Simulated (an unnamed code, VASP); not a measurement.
# CeCoGeH: VASP beside the unnamed code, part 2 of 2

Aim: how closely do two programs agree when they are given the same cell, functional and k mesh?

VASP 6.6.1 and the unnamed code.

So far: Set-up; VASP: relaxation of cell and atoms, PBEsol.

In doubt: a part-filled 4f shell, where there is one, can sit in one of many states, so energies may not be the lowest and differences between runs may mislead; derivatives with an open 4f shell can jump between states, which bears on forces and vibrations.

## (3) the unnamed code: relaxation of cell and atoms, PBEsol

Level of this step: the unnamed code beside VASP: Kohn-Sham DFT, plane waves, PBEsol (unnamed code).

The unnamed code runs on its default PAW (the set named soft_2) files.

The same cell, functional, mesh and smearing now go to the unnamed code, which takes its cutoff from its data sets.

input.yaml

```yaml
crystal:
  lattice:
    - [3.9579367179, 0.0, 0.0]
    - [0.0, 3.9579367179, 0.0]
    - [0.0, 0.0, 7.1992821643]
  atoms:
    - { symbol: Ce, position: [0.0, 0.5, 0.324907994], spin: 1.0 }
    - { symbol: Ce, position: [0.5, 0.0, 0.675092006], spin: 1.0 }
    - { symbol: Ge, position: [0.0, 0.5, 0.8227839477] }
    - { symbol: Ge, position: [0.5, 0.0, 0.1772160523] }
    - { symbol: Co, position: [0.5, 0.5, 0.0], spin: 2.0 }
    - { symbol: Co, position: [0.0, 0.0, 0.0], spin: 2.0 }
    - { symbol: H, position: [0.0, 0.0, 0.5] }
    - { symbol: H, position: [0.5, 0.5, 0.5] }
hamiltonian:
  xc: pbesol
  pseudopotentials: { kind: paw }
magnetization:
  spin_polarized: true
kpoints:
  mp_grid: { grid: [5, 5, 3] }
scf:
  occupations: { method: gaussian, width: 0.1 }
relax:
  f_tol: 0.01
  max_steps: 60
  cell: { stress_tol: 0.05 }
output:
  forces: true
  stress: true
  write_density: true
  write_potential: true
  elf: true
  volumetric_format: npy
```

The run is started by

```
dft run input.yaml --threads 4 --pin off --max-ram 9216MiB --backend cpu --events-out ev --progress --plain --runs-dir out
```

Numbers of over 12 decimals in the logs are rounded to 6 here.

What it wrote:

```text
band count auto-derived: 63 (N_el = 88.0; filled up to band 44; 57 by the electrons, moments and atoms)
Engine: dft, aarch64-unknown-linux-gnu
Pseudopotentials: kind: paw
Pseudopotential: Ce, paw, valence charge 12, recommended cutoff 420 eV (normal), Ce.paw
Pseudopotential: Ge, paw, valence charge 14, recommended cutoff 420 eV (normal), Ge.paw
Pseudopotential: Co, paw, valence charge 17, recommended cutoff 420 eV (normal), Co.paw
Pseudopotential: H, paw, valence charge 1, recommended cutoff 420 eV (normal), H.paw
Functional definition: PBEsol
  exchange = pbesol_x
  correlation = pbesol_c
Crystal: 8 atoms, lattice volume = 112.779 Å³
Basis set: ecut = 420 eV, 2201 PW (Γ), exchange–correlation on 54×54×100 points (8 copies of the dense FFT grid, shifted against one another)
Bands: 63, of which v1, the nominal top of the filled ones, is band 44 counted from 1 (43 counted from 0)
Symmetry: 16 space group operations
Space group: P4/nmm (ITA 129), of the structure as read, at distance tolerance 4.8e-5 Å
Magnetic group: BNS 129.411 (UNI 1071), of the structure as read, at distance tolerance 4.8e-5 Å
k-points: 12 of 75
Non-local potential: Ce, projectors of the file, l = 0: 3, l = 1: 2, l = 2: 2, l = 3: 3
Non-local potential: Ge, projectors of the file, l = 0: 2, l = 1: 2, l = 2: 3, l = 3: 1
Non-local potential: Co, projectors of the file, l = 0: 3, l = 1: 2, l = 2: 3, l = 3: 1
Non-local potential: H, projectors of the file, l = 0: 2, l = 1: 1
PAW form: soft (Blöchl's): semilocal exchange-correlation on the pseudo side does not see the compensation charge
PAW frozen core: Ce, regenerated for the run's functional, and the local potential with it (the file was generated under x = pbe(κ = 0.804, μ = 0.219515), c = pbe(β = 0.066725))
PAW frozen core: Ge, regenerated for the run's functional, and the local potential with it (the file was generated under x = pbe(κ = 0.804, μ = 0.219515), c = pbe(β = 0.066725))
PAW frozen core: Co, regenerated for the run's functional, and the local potential with it (the file was generated under x = pbe(κ = 0.804, μ = 0.219515), c = pbe(β = 0.066725))
PAW one-centre angular grid: Ce, 590 points (default); XC on 64 Gauss nodes
PAW one-centre angular grid: Ge, 590 points (default); XC on 64 Gauss nodes
PAW one-centre angular grid: Co, 590 points (default); XC on 64 Gauss nodes
PAW one-centre angular grid: H, 110 points (default); XC on 64 Gauss nodes
Initial density: superposition of atomic densities (chi_scale 0.1, normalization cell, long waves kept (reshape's long-wave potential 0.54 eV rms))
Starting moments: Σ|m| = 6 μB on 4 of 8 sites
Initial wavefunctions: pseudopotential atomic-orbital guess
Functional: x = pbesol(κ = 0.804, μ = 0.123457), c = pbesol(β = 0.046)
SCF iter   1: F=—  HF=-31702.984486 eV  |F-HF|=—  |Δ(HF+E_count)|=         —  Δρ=1.12e-1 (↑1.12e-1 ↓8.77e-2)  dr2=2.59e1  dr2_m=1.38e0  M=3.176 μB ∫|m|=3.921 μB  β_m=0.30  ethr=3.10e-3  ⟨swp⟩=4.2  Hψ=6059  notcnv=0
Mixer restart at iter 1: flushing history
preconditioner: auto → Kerker (q_TF=auto, 2.618 Å⁻¹)  [metal: Δε(μ)=0.049 eV  Ē_g=12.927 eV  σ=0.100 eV  W_gap=0.26  n_scr=36 (ndim 8)  ℏωp=28.8 eV  f_vac=0.001  D(μ)=7.59/eV (n_scr^D=74)]
spin=Collinear: Kerker preconditioning applied to the charge; magnetization (m = ρ↑ − ρ↓) channel mixes plain (no charge-response kernel on spin).
SCF iter   2: F=—  HF=-31697.561910 eV  |F-HF|=—  |Δ(HF+E_count)|=    5.42e0  Δρ=6.55e-2 (↑6.55e-2 ↓4.91e-2)  dr2=6.86e0  dr2_m=7.62e-1  M=3.004 μB ∫|m|=3.770 μB  β_m=0.41  ethr=3.10e-3  ⟨swp⟩=4.0  Hψ=3257  notcnv=0  defer=279
SCF iter   3: F=—  HF=-31697.618776 eV  |F-HF|=—  |Δ(HF+E_count)|=   5.69e-2  Δρ=3.39e-2 (↑3.39e-2 ↓2.85e-2)  dr2=1.50e0  dr2_m=3.82e-1  M=2.673 μB ∫|m|=3.468 μB  β_m=0.55  ethr=3.10e-3  ⟨swp⟩=5.2  Hψ=3314  notcnv=0  defer=238
SCF iter   4: F=—  HF=-31698.157872 eV  |F-HF|=—  |Δ(HF+E_count)|=   5.39e-1  Δρ=3.55e-2 (↑9.11e-3 ↓3.55e-2)  dr2=1.34e0  dr2_m=4.54e-1  M=1.997 μB ∫|m|=2.921 μB  β_m=0.55  ethr=1.71e-3  ⟨swp⟩=7.5  Hψ=4218  notcnv=0  defer=188
SCF iter   5: F=—  HF=-31698.892546 eV  |F-HF|=—  |Δ(HF+E_count)|=   7.35e-1  Δρ=2.85e-2 (↑2.85e-2 ↓6.48e-3)  dr2=3.72e-1  dr2_m=2.74e-1  M=1.023 μB ∫|m|=2.338 μB  β_m=0.89  ethr=1.53e-3  ⟨swp⟩=5.7  Hψ=3928  notcnv=0  defer=115
SCF iter   6: F=—  HF=-31699.324012 eV  |F-HF|=—  |Δ(HF+E_count)|=   4.31e-1  Δρ=2.75e-2 (↑2.75e-2 ↓9.45e-3)  dr2=1.11e0  dr2_m=1.04e-1  M=0.369 μB ∫|m|=1.623 μB  β_m=0.74  ethr=4.23e-4  ⟨swp⟩=2.5  Hψ=3041  notcnv=0  defer=101
SCF iter   7: F=—  HF=-31699.111332 eV  |F-HF|=—  |Δ(HF+E_count)|=         —  Δρ=1.93e-2 (↑1.93e-2 ↓1.03e-2)  dr2=1.76e-1  dr2_m=2.25e-1  M=0.111 μB ∫|m|=0.875 μB  β_m=0.74  ethr=4.23e-4  ⟨swp⟩=2.9  Hψ=3026  notcnv=0  defer=97
Mixer restart at iter 7: flushing history
SCF iter   8: F=—  HF=-31699.105932 eV  |F-HF|=—  |Δ(HF+E_count)|=   5.40e-3  Δρ=1.94e-2 (↑6.46e-3 ↓1.94e-2)  dr2=3.52e-1  dr2_m=6.98e-2  M=0.155 μB ∫|m|=0.628 μB  β_m=0.84  ethr=2.00e-4  ⟨swp⟩=3.3  Hψ=3348  notcnv=0  defer=72
[...]
SCF 1 converged in 19 iterations: F = -31699.095721 eV  dr2 = 5.18e-8
  greatest PAW one-centre occupation: 1.000 electrons in one spin orbital (limit 2), on the Co atom at site 5 (counted from 0), in its partial waves of l = 1
relax step   1: F+E_penalty+E_count = -31699.09572120 eV  Δ(F+E_penalty+E_count) = +0.000e0 eV  max|allowed force component| = 4.085e-2 eV/Å  Δτ_max = 0.0000 Å  P = +0.124 GPa  Ω = 112.779 Å³  (19 SCF iters, dr2 threshold 1.00e-7 eV, accepted)
[...]
relax step   2: F+E_penalty+E_count = -31699.09383679 eV  Δ(F+E_penalty+E_count) = +1.884e-3 eV  max|allowed force component| = 8.676e-2 eV/Å  Δτ_max = 0.0143 Å  P = -0.546 GPa  Ω = 113.811 Å³  energy of the carried Pulay correction = -5.150e-4 eV  (14 SCF iters, dr2 threshold 1.31e-7 eV, rejected (line search))
[...]
relax step   3: F+E_penalty+E_count = -31699.09615241 eV  Δ(F+E_penalty+E_count) = -4.312e-4 eV  max|allowed force component| = 1.601e-2 eV/Å  Δτ_max = 0.0072 Å  P = -0.128 GPa  Ω = 113.180 Å³  energy of the carried Pulay correction = -2.006e-4 eV  (15 SCF iters, accepted)
[...]
relax step   4: F+E_penalty+E_count = -31699.09620173 eV  Δ(F+E_penalty+E_count) = -4.932e-5 eV  max|allowed force component| = 1.986e-2 eV/Å  Δτ_max = 0.0035 Å  P = +0.137 GPa  Ω = 113.060 Å³  energy of the carried Pulay correction = -1.407e-4 eV  (12 SCF iters, dr2 threshold 5.78e-8 eV, rejected (line search))
[...]
relax step   5: F+E_penalty+E_count = -31699.09626894 eV  Δ(F+E_penalty+E_count) = -1.165e-4 eV  max|allowed force component| = 9.723e-4 eV/Å  Δτ_max = 0.0014 Å  P = -0.006 GPa  Ω = 113.119 Å³  energy of the carried Pulay correction = -1.702e-4 eV  (13 SCF iters, accepted)
[...]
relax step   6: F+E_penalty+E_count = -31699.09653441 eV  Δ(F+E_penalty+E_count) = -2.655e-4 eV  max|allowed force component| = 9.527e-4 eV/Å  Δτ_max = 0.0000 Å  P = -0.004 GPa  Ω = 113.119 Å³  stress off target by 1.79e-2 GPa  SCF on the basis re-selected at this cell (its energy is not comparable with the rows above)  (12 SCF iters)
basis re-selected at this cell: Δ(F+E_penalty+E_count) = -2.655e-4 eV, ΔP = +0.002 GPa vs the last step (what re-selecting the basis moved, of the pressure what is left beyond the Pulay correction that the steps carried, after the strain that the cell walked since its last selection, with what the two solves' SCF thresholds leave and, on support functions, any second-order correction that the steps lacked; it is no m [...]
SCF converged after 12 iterations
Magnetization: -0.0000 μB (44.0000 up, 44.0000 down)
Absolute magnetization: 0.0000 μB (∫|ρ↑−ρ↓|, with the PAW one-centre terms)
Spin contamination: 0.0000 ħ² per cell (⟨S²⟩ above its minimum at these occupations)
Per-site moments (μB) at R_I (Å): [(2.1043025301119431e-10, 0.969267), (2.1043055033509044e-10, 0.969267), (9.557822011050802e-12, 0.970161), (9.557884384009934e-12, 0.970161), (-7.149663208239241e-10, 0.970161), (-7.149660002448803e-10, 0.970161), (-5.384733418112617e-12, 0.969267), (-5.384591355548615e-12, 0.969267)]
Free energy (F): -31699.096534 eV
Harris-Foulkes:  -31699.096534 eV  (|F-HF|=7.28e-12)
Internal energy: -31699.068357 eV  (E = F + TS)
E sigma→0 (E₀):  -31699.082446 eV
Entropy (-TS):   -0.028177 eV (-3.522 meV/atom)
Fermi energy:    14.820532 eV
--- Per-component energies (eV) ---
  E_band       = -702.187554
  E_kinetic    = 1921.970961
  E_local      = -15428.873527  (includes V_loc(G=0)·N_el)
  E_nonlocal   = 1663.173376
  E_hartree    = 6873.146012
  E_xc         = -937.403326
  E_vxc        = -1069.852528  (∫ρ·V_xc dr)
  E_paw        = -17700.042200  (= ΣΔE_a)
  E_vpaw       = -1534.896031  (= ΣTr[D̂ρ^β])
  E_aug_tail   = -0.002137  (compensation charges beyond the density's cutoff)
  E_ewald      = -8093.702819
  E_core_change = 2.665302  (= ΣΔE_core)
  E_smearing   = -0.028177  (= −TS)
  E_closure    = -0.000000  (closes the sum)
  Σ components = -31699.096534   (vs F -31699.096534, Δ=0.00e0)
--- Forces (eV/Å), atoms counted from 1 ---
  atom   1  Ce    -0.00000000     0.00000000    -0.00095266
  atom   2  Ce    -0.00000000     0.00000000     0.00095266
  atom   3  Ge     0.00000000     0.00000000     0.00069669
  atom   4  Ge     0.00000000     0.00000000    -0.00069669
  atom   5  Co     0.00000000     0.00000000     0.00000000
  atom   6  Co     0.00000000     0.00000000     0.00000000
  atom   7  H      0.00000000     0.00000000     0.00000000
  atom   8  H      0.00000000     0.00000000    -0.00000000
  max |Σ_I F_I| component: 1.73e-17 eV/Å
--- Stress (GPa, compression-positive) ---
       -0.014987       0.000000       0.000000
        0.000000      -0.014987       0.000000
        0.000000       0.000000       0.017913
  P = ⅓ Tr σ = -0.0040 GPa (-0.040 kbar)
--- Band table (eV; the first three rows and the last of 24) ---
  k-point 0 ↑: bands = [... 40 lower, 14.1161, 14.2063, 14.5365, 14.6032, 14.7247, 14.9073, 14.9073, 15.1500, ... 15 higher]
  k-point 1 ↑: bands = [... 40 lower, 14.0279, 14.1164, 14.6032, 14.8082, 14.9867, 14.9867, 15.1199, 15.1199, ... 15 higher]
  k-point 2 ↑: bands = [... 40 lower, 13.8899, 14.1933, 14.3262, 14.7017, 14.8973, 14.9147, 15.0861, 15.1271, ... 15 higher]
  k-point 11 ↓: bands = [... 40 lower, 13.6003, 13.7993, 14.0182, 14.3039, 15.0422, 15.0521, 15.1101, 15.1178, ... 15 higher]
--- Relaxed structure (5 steps of the walk, 3 accepted, 1 SCFs on fresh bases) ---
  F+E_penalty+E_count = -31699.09653441 eV   max|allowed force component| = 9.527e-4 eV/Å   (the final SCF, on the basis selected at the relaxed cell)
  cell:  # Å, volume = 113.1187 Å³
    - [3.955723, 0, 0.0]
    - [0, 3.955723, 0.0]
    - [0.0, 0.0, 7.229073]
  atoms:
    - { symbol: Ce, position: [0, 0.5, 0.324515] }
    - { symbol: Ce, position: [0.5, 0, 0.675485] }
    - { symbol: Ge, position: [0, 0.5, 0.823960] }
    - { symbol: Ge, position: [0.5, 0, 0.176040] }
    - { symbol: Co, position: [0.5, 0.5, 0] }
    - { symbol: Co, position: [0, 0.0, 0] }
    - { symbol: H, position: [0, 0, 0.5] }
    - { symbol: H, position: [0.5, 0.5, 0.5] }
```

The job ended after 33 s (4 threads of Arm Neoverse V2, shared host; peak memory 0.62 GiB).

## (4) Differences

Known differences besides the PAW data sets themselves: both relaxations stop at a tolerance, which leaves soft axes loose, and VASP keeps its plane-wave basis; the data sets hold 88 valence electrons in the unnamed code (default PAW (the set named soft_2) files) and 52 in VASP; the cutoff is 420 eV in the unnamed code and 360 eV in VASP; the unnamed code makes its cores anew for this functional, VASP keeps those of its PBE data sets; VASP leaves aspherical gradient terms in its spheres out (LASPH is not set), the unnamed code keeps them; the unnamed code adds a Pulay correction to the stress that steers its cell, VASP none. Total energies have different zeros and are not compared.

The two programs side by side:

| quantity | unnamed code | VASP | difference |
| --- | --- | --- | --- |
| volume (Å³) | 113.12 | 112.78 | +0.30 % |
| edge a after relaxation, in the typed setting (Å) | 3.956 | 3.958 | -0.06 % |
| edge c after relaxation, in the typed setting (Å) | 7.229 | 7.199 | +0.41 % |

The walks stopped with 0.00 GPa left in the unnamed code and 0.04 GPa in VASP; each walk ends within a tolerance, so the volume difference is uncertain by about these residues over the bulk modulus, most in soft cells.

## (5) Results

```yaml
difference_in_edge_c_after_relaxation_in_the_typed_setting_relaxation_of_cell_and_atoms_pbesol: 0.41 %
```

**Reading.** The difference in edge c after relaxation, in the typed setting is 0.41 % (relaxation of cell and atoms, PBEsol), within the 1.2 % picked in this series as the mark of a large difference, as far as the stopping tolerances let one tell. How closely two codes agree says nothing of how well the functional describes the real material.

[Lines on the potential files, build, host, timing and source positions are cut from VASP's logs without a mark.]

[Logs are printed without paths, hosts, clocks, repeated set-up lines and the standing remarks that a program may print on its own settings, such as how far it seeks lower states.]

[Hosts, paths, dates, database ids (printed as entryN), source tags and the programs' standing remarks are cut or masked in the printed files.]
